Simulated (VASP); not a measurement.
## HgPd: single point with PBEsol

Crystal: HgPd.

```
Hg Pd
1.0
     3.01982    0.00000    0.00000
     0.00000    3.01982    0.00000
     0.00000    0.00000    3.67965
Hg Pd
1 1
Direct
  0.00000 0.00000 0.00000
  0.50000 0.50000 0.50000
```

- Program: VASP 6.6.1
- Task: single point
- Functional: PBEsol
- Potentials or basis: VASP PAW PBE potentials, release 64 (Hg, Pd)
- Cutoff: 520 eV
- k mesh: 11 × 11 × 9
- Occupations: fermi-dirac, width 0.05 eV
- Spin: no spin polarisation

```yaml
Pressure: 2.6 GPa
Band_gap_on_the_k_mesh: zero (bands 11 and 12 overlap by 3.36 eV)
```

Stress tensor (GPa, compression positive):
```
2.37 0.00 0.00
0.00 2.37 0.00
0.00 0.00 3.21
```

Levels at points of the mesh, in eV from the Fermi level:
| k point | band 9 | band 10 | band 11 | band 12 | band 13 | band 14 |
| --- | --- | --- | --- | --- | --- | --- |
| (0.00, 0.00, 0.00) | -1.52 | -1.52 | -1.38 | 2.68 | 8.16 | 8.16 |

Wall time 20 s on 1 thread of Intel(R) Xeon(R) 6975P-C (Granite Rapids), with other jobs on the host, peak memory 0.19 GiB.

Caveat: the PAW data sets were made with another functional, which shifts forces and pressure a little; spin-orbit coupling is left out, which moves the levels of the heavy elements.
